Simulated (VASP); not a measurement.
# ZrPbO3 (P4/mmm) in VASP: a series of runs, part 3 of 3

VASP 6.6.1.

## (5) Single point, r2SCAN (strain +0.040 along x and y, -0.080 along z)

POSCAR reads:

```
ZrPbO3
1.0
    4.3772903200      0.0000000000      0.0000000000
    0.0000000000      4.3772903200      0.0000000000
    0.0000000000      0.0000000000      3.8722183600
Zr Pb O
1 1 3
Direct
    0.0000000000      0.0000000000      0.0000000000
    0.5000000000      0.5000000000      0.5000000000
    0.5000000000      0.0000000000      0.0000000000
    0.0000000000      0.0000000000      0.5000000000
    0.0000000000      0.5000000000      0.0000000000
```

INCAR.step1 reads:

```
SYSTEM = ZrPbO3
PREC = Accurate
ENCUT = 520
ISMEAR = 0
SIGMA = 0.05
LREAL = .FALSE.
LASPH = .TRUE.
NELM = 60
NBANDS = 30
GGA = PE
ALGO = Normal
EDIFF = 1E-4
LWAVE = .TRUE.
LCHARG = .FALSE.
```

INCAR.step2 reads:

```
SYSTEM = ZrPbO3
PREC = Accurate
ENCUT = 520
EDIFF = 1E-6
ISMEAR = 0
SIGMA = 0.05
LREAL = .FALSE.
LASPH = .TRUE.
NELM = 60
ALGO = Normal
ISIF = 2
LWAVE = .FALSE.
LCHARG = .FALSE.
METAGGA = R2SCAN
LMIXTAU = .TRUE.
NBANDS = 30
ISTART = 1
```

KPOINTS reads:

```
Automatic mesh
0
G
  6 6 6
  0 0 0
```

On the command line:

```bash
> cat potpaw_PBE.64/Zr_sv/POTCAR potpaw_PBE.64/Pb_d/POTCAR potpaw_PBE.64/O/POTCAR > POTCAR
> cp INCAR.step1 INCAR
> mpirun -np 1 vasp_std > vasp.out
> cp INCAR.step2 INCAR
> mpirun -np 1 vasp_std > vasp.out
```

Run time: 1.8 min. Hardware: 1 thread of Intel Xeon 6975P-C (Granite Rapids), shared host; peak memory 0.25 GiB.

It converged, with:

```yaml
Free_energy: -109.7716 eV
Pressure: -0.6 GPa
Band_gap_on_the_k_mesh: 2.04 eV, direct
```

Stress tensor (GPa, compression positive):
```
-11.46   0.00   0.00
  0.00 -11.46   0.00
  0.00   0.00  21.05
```

Levels at points of the mesh, in eV from the valence-band top:
| k point | band 18 | band 19 | band 20 | band 21 | band 22 | band 23 | band 24 | band 25 | band 26 | band 27 |
| --- | --- | --- | --- | --- | --- | --- | --- | --- | --- | --- |
| (0.00, 0.00, 0.00) | -1.31 | -0.86 | -0.71 | -0.71 | -0.22 | 3.82 | 4.15 | 4.15 | 6.35 | 6.35 |
| (0.50, 0.00, 0.00) | -1.57 | -1.18 | -0.77 | -0.28 | -0.26 | 2.81 | 4.17 | 4.95 | 5.40 | 6.70 |
| (0.50, 0.50, 0.00) | -1.60 | -1.60 | -0.99 | -0.43 | -0.30 | 4.17 | 4.17 | 5.39 | 5.71 | 5.71 |
| (0.00, 0.00, 0.50) | -1.73 | -1.30 | -0.73 | -0.73 | 0.00 | 2.04 | 3.96 | 5.08 | 5.08 | 6.99 |
| (0.50, 0.00, 0.50) | -2.42 | -2.40 | -1.91 | -1.18 | -0.06 | 4.26 | 4.29 | 5.10 | 5.63 | 7.20 |
| (0.50, 0.50, 0.50) | -3.46 | -3.41 | -0.32 | -0.32 | -0.32 | 5.49 | 5.97 | 5.97 | 6.71 | 7.99 |

Caveat: the cell differs from its parent crystal (strain +0.040 along x and y, -0.080 along z); the PAW data sets were made with another functional, which shifts forces and pressure a little; spin-orbit coupling is left out, which moves the levels of the heavy elements. A k mesh can miss the band edges.

## (6) Single point, r2SCAN (strain +0.040 along x and y, -0.040 along z)

Changes to POSCAR since step 5:

```diff
@@ -4,3 +4,3 @@
     0.0000000000      4.3772903200      0.0000000000
-    0.0000000000      0.0000000000      3.8722183600
+    0.0000000000      0.0000000000      4.0405756800
 Zr Pb O
```

INCAR.step1 reads:

```
PREC = Accurate ; ENCUT = 520
ISMEAR = 0 ; SIGMA = 0.05
LREAL = False ; LASPH = True
NELM = 60 ; NBANDS = 30
GGA = PE ; ALGO = Normal
EDIFF = 1E-4 ; LWAVE = True
LCHARG = False
```

INCAR.step2 reads:

```
PREC = Accurate ; ENCUT = 520
EDIFF = 1E-6 ; ISMEAR = 0
SIGMA = 0.05 ; LREAL = False
LASPH = True ; NELM = 60
ALGO = Normal ; ISIF = 2
LWAVE = False ; LCHARG = False
METAGGA = R2SCAN ; LMIXTAU = True
NBANDS = 30 ; ISTART = 1
```

KPOINTS reads:

```
Automatic mesh
0
Gamma
  6 6 6
```

Potentials or basis: VASP PAW PBE potentials, release 64 (Zr_sv, Pb_d, O).

On the command line:

```bash
> cat potpaw_PBE.64/Zr_sv/POTCAR potpaw_PBE.64/Pb_d/POTCAR potpaw_PBE.64/O/POTCAR > POTCAR
> cp INCAR.step1 INCAR
> mpirun -np 1 vasp_std > vasp.out
> cp INCAR.step2 INCAR
> mpirun -np 1 vasp_std > vasp.out
```

It took 2.1 min on 1 thread of Intel Xeon 6975P-C (Granite Rapids), shared host; peak memory 0.25 GiB.

It converged, with:

| Quantity | Value |
| --- | --- |
| Free energy | -109.9898 eV |
| Pressure | -9.0 GPa |
| Band gap on the k mesh | 2.22 eV, indirect (least direct gap 2.31 eV) |

Stress tensor (GPa, compression positive):
```
-14.24   0.00   0.00
  0.00 -14.24   0.00
  0.00   0.00   1.62
```

Levels at points of the mesh, in eV from the valence-band top:
```
           k point  band 20  band 21  band 22  band 23  band 24  band 25
(0.00, 0.00, 0.00)    -0.63    -0.63    -0.44     3.82     4.02     4.02
(0.50, 0.00, 0.00)    -0.66    -0.45    -0.31     2.69     4.05     4.91
(0.50, 0.50, 0.00)    -1.25    -0.77    -0.15     4.19     4.19     4.94
(0.00, 0.00, 0.50)    -0.64    -0.64    -0.09     2.22     3.91     5.03
(0.50, 0.00, 0.50)    -1.79    -1.13     0.00     4.28     4.30     4.79
(0.50, 0.50, 0.50)    -0.17    -0.12    -0.12     5.46     5.69     5.69
```

Caveat: the cell differs from its parent crystal (strain +0.040 along x and y, -0.040 along z); the PAW data sets were made with another functional, which shifts forces and pressure a little; spin-orbit coupling is left out, which moves the levels of the heavy elements. A k mesh can miss the band edges.

## (7) Summary

```tsv
cell	gap on the mesh (eV)	pressure (GPa)
a = 4.546, b = 4.546, c = 4.209 Å, 5 atoms	1.93	-20.3
a = 4.041, b = 4.041, c = 4.377 Å, 5 atoms	2.57	3.2
a = 4.041, b = 4.041, c = 4.546 Å, 5 atoms	2.32	-1.3
a = 4.377, b = 4.377, c = 3.872 Å, 5 atoms	2.04	-0.6
a = 4.377, b = 4.377, c = 4.041 Å, 5 atoms	2.22	-9.0
```

Alike in all rows: task single point; level r2SCAN; potentials or basis VASP PAW PBE potentials, release 64 (Zr_sv, Pb_d, O); no spin polarisation; k mesh 6 × 6 × 6; cutoff (eV) 520; smearing gaussian 0.05 eV.

Caveats: the PAW data sets were made with another functional, which shifts forces and pressure a little; spin-orbit coupling is left out, which moves the levels of the heavy elements.

Total energies depend on the potentials used, so only differences within one code and one set of settings carry meaning.
